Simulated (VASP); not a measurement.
# K2CuBr2F2 (P4/mmm) in VASP: notebook, part 2 of 2

VASP 6.6.1. Earlier steps stand in the parts before.

## (5) Single point, revPBE+D3(BJ) (volume scaled by 0.96)

run.py

```python
from ase.calculators.vasp import Vasp
from ase.dft.bandgap import bandgap
from ase.io import read

atoms = read('K2CuBr2F2.cif', primitive_cell=True, subtrans_included=False)
calc = Vasp(
    directory='calc',
    xc='revpbe',
    pp='PBE',
    setups='recommended',
    prec='Accurate',
    encut=520,
    ediff=1e-07,
    ismear=-1,
    sigma=0.05,
    lreal=False,
    lasph=True,
    nelm=100,
    algo='Fast',
    isif=2,
    lwave=False,
    lcharg=True,
    ivdw=12,
    lelf=True,
    lvhar=True,
    kpts=[5, 5, 4],
    gamma=True,
    nbands=38,
)
atoms.calc = calc

print('energy (eV):', atoms.get_potential_energy())
print('free energy (eV):', atoms.get_potential_energy(force_consistent=True))
print('forces (eV/A):')
print(atoms.get_forces())
print('stress (eV/A^3, Voigt):', atoms.get_stress())
print('Fermi level (eV):', calc.get_fermi_level())
gap, top, bottom = bandgap(calc)
print('band gap (eV):', gap, 'from (spin, k, band)', top, 'to', bottom)
```

K2CuBr2F2.cif

```cif
data_K2CuBr2F2
_cell_length_a 4.96133506
_cell_length_b 4.96133506
_cell_length_c 6.54519170
_cell_angle_alpha 90.00000000
_cell_angle_beta 90.00000000
_cell_angle_gamma 90.00000000
_space_group_name_H-M_alt 'P4/mmm'
_space_group_name_Hall '-P 4 2'
_space_group_IT_number 123
loop_
_space_group_symop_operation_xyz
'x,y,z'
'-x,-y,-z'
'-y,x,z'
'y,-x,-z'
'-x,-y,z'
'x,y,-z'
'y,-x,z'
'-y,x,-z'
'x,-y,-z'
'-x,y,z'
'-y,-x,-z'
'y,x,z'
'-x,y,-z'
'x,-y,z'
'y,x,-z'
'-y,-x,z'
loop_
_atom_site_label
_atom_site_type_symbol
_atom_site_symmetry_multiplicity
_atom_site_Wyckoff_symbol
_atom_site_fract_x
_atom_site_fract_y
_atom_site_fract_z
_atom_site_occupancy
Br1 Br 2 f 0.5000000000 0.0000000000 0.0000000000 1
Cu1 Cu 1 a 0.0000000000 0.0000000000 0.0000000000 1
K1 K 2 e 0.5000000000 0.0000000000 0.5000000000 1
F1 F 1 d 0.5000000000 0.5000000000 0.5000000000 1
F2 F 1 b 0.0000000000 0.0000000000 0.5000000000 1
```

On the command line:

```console
python run.py
```

Run time: 5.6 min. Hardware: 1 thread of Intel Xeon Platinum 8375C at 2.90GHz (Ice Lake), shared host; peak memory 0.35 GiB.

The run converged. Its results:

```
Free energy                : -24.0619 eV
Pressure                   : 1.6 GPa
Band gap on the k mesh     : none (metal or under the smearing width)
Dispersion energy per atom : -0.369 eV
```

Stress tensor (GPa, compression positive):
```
2.09 0.00 0.00
0.00 2.09 0.00
0.00 0.00 0.70
```

Levels at points of the mesh, in eV from the Fermi level:
```
           k point  band 26  band 27  band 28  band 29  band 30  band 31  band 32  band 33
(0.00, 0.00, 0.00)    -0.31    -0.26    -0.10    -0.10     2.01     6.38     7.93     7.93
(0.00, 0.00, 0.50)    -0.31    -0.31    -0.11    -0.11     2.28     7.22     7.49     9.21
```

Caveat: the PAW data sets were made with another functional, which shifts forces and pressure a little; an odd number of electrons without spin polarisation forces a metal; a magnetic or distorted state may lie lower; the run has no spin polarisation; semilocal functionals often make such compounds metallic where correlation or magnetic order opens a gap, which also shifts bond lengths; pairwise dispersion overbinds metals, which lowers pressure and volume.

## (6) Single point, PBEsol+D4

Edit run.py of step 5 so:

```diff
@@ -4,12 +4,12 @@
 
-atoms = read('K2CuBr2F2.cif', primitive_cell=True, subtrans_included=False)
+atoms = read('K2CuBr2F2.cif')
 calc = Vasp(
     directory='calc',
-    xc='revpbe',
+    xc='pbesol',
     pp='PBE',
-    setups='recommended',
+    setups='minimal',
     prec='Accurate',
-    encut=520,
+    encut=500,
     ediff=1e-07,
-    ismear=-1,
+    ismear=0,
     sigma=0.05,
@@ -18,12 +18,9 @@
     nelm=100,
-    algo='Fast',
+    algo='Normal',
     isif=2,
     lwave=False,
-    lcharg=True,
-    ivdw=12,
-    lelf=True,
-    lvhar=True,
+    lcharg=False,
+    ivdw=13,
     kpts=[5, 5, 4],
     gamma=True,
-    nbands=38,
 )
```

K2CuBr2F2.cif

```cif
data_K2CuBr2F2
_cell_length_a 5.02930700
_cell_length_b 5.02930700
_cell_length_c 6.63486300
_cell_angle_alpha 90.00000000
_cell_angle_beta 90.00000000
_cell_angle_gamma 90.00000000
_space_group_name_H-M_alt 'P1'
_space_group_name_Hall 'P 1'
_space_group_IT_number 1
loop_
_space_group_symop_operation_xyz
'x,y,z'
loop_
_atom_site_label
_atom_site_type_symbol
_atom_site_symmetry_multiplicity
_atom_site_Wyckoff_symbol
_atom_site_fract_x
_atom_site_fract_y
_atom_site_fract_z
_atom_site_occupancy
Br1 Br 1 a 0.5000000000 0.0000000000 0.0000000000 1
Br2 Br 1 a 0.0000000000 0.5000000000 0.0000000000 1
Cu1 Cu 1 a 0.0000000000 0.0000000000 0.0000000000 1
K1 K 1 a 0.5000000000 0.0000000000 0.5000000000 1
K2 K 1 a 0.0000000000 0.5000000000 0.5000000000 1
F1 F 1 a 0.5000000000 0.5000000000 0.5000000000 1
F2 F 1 a 0.0000000000 0.0000000000 0.5000000000 1
```

Potentials or basis: VASP PAW PBE potentials, release 64 (Br, Cu, K_pv, F).

On the command line:

```console
python run.py
```

It took 2.4 min on 1 thread of Intel Xeon Platinum 8375C at 2.90GHz (Ice Lake), shared host; peak memory 0.32 GiB.

It converged, with:

| Quantity | Value |
| --- | --- |
| Free energy | -24.7672 eV |
| Pressure | -1.0 GPa |
| Band gap on the k mesh | none (metal or under the smearing width) |
| Dispersion energy per atom | -0.080 eV |

Stress tensor (GPa, compression positive):
```
-1.45  0.00  0.00
 0.00 -1.45  0.00
 0.00  0.00  0.00
```

Levels at points of the mesh, in eV from the Fermi level:
```csv
k point,band 25,band 26,band 27,band 28,band 29,band 30
"(0.00, 0.00, 0.00)",-0.15,-0.03,-0.03,1.78,5.95,7.69
"(0.00, 0.00, 0.50)",-0.21,-0.04,-0.04,2.07,6.79,7.10
```

Caveat: the PAW data sets were made with another functional, which shifts forces and pressure a little; an odd number of electrons without spin polarisation forces a metal; a magnetic or distorted state may lie lower; the run has no spin polarisation; semilocal functionals often make such compounds metallic where correlation or magnetic order opens a gap, which also shifts bond lengths; pairwise dispersion overbinds metals, which lowers pressure and volume.

## (7) Summary

```tsv
level	potentials or basis	cell	cutoff (eV)	smearing	gap on the mesh (eV)	pressure (GPa)
PBE	VASP PAW PBE potentials, release 54 (Br, Cu, K_sv, F)	as given	520	gaussian 0.1 eV	none	1.0
PBEsol	VASP PAW PBE potentials, release 64 (Br, Cu, K_sv, F)	as given	520	gaussian 0.02 eV	none	-1.1
revPBE+D3(BJ)	VASP PAW PBE potentials, release 64 (Br, Cu, K_sv, F)	volume scaled by 0.96	520	fermi-dirac 0.05 eV	none	1.6
PBEsol+D4	VASP PAW PBE potentials, release 64 (Br, Cu, K_pv, F)	as given	500	gaussian 0.05 eV	none	-1.0
```

Alike in all rows: task single point; no spin polarisation; k mesh 5 × 5 × 4.

Caveats: an odd number of electrons without spin polarisation forces a metal; a magnetic or distorted state may lie lower; the run has no spin polarisation; semilocal functionals often make such compounds metallic where correlation or magnetic order opens a gap, which also shifts bond lengths; the PAW data sets were made with another functional, which shifts forces and pressure a little (some runs); pairwise dispersion overbinds metals, which lowers pressure and volume (some runs).

Absolute energies hang on the potentials; compare differences alone.
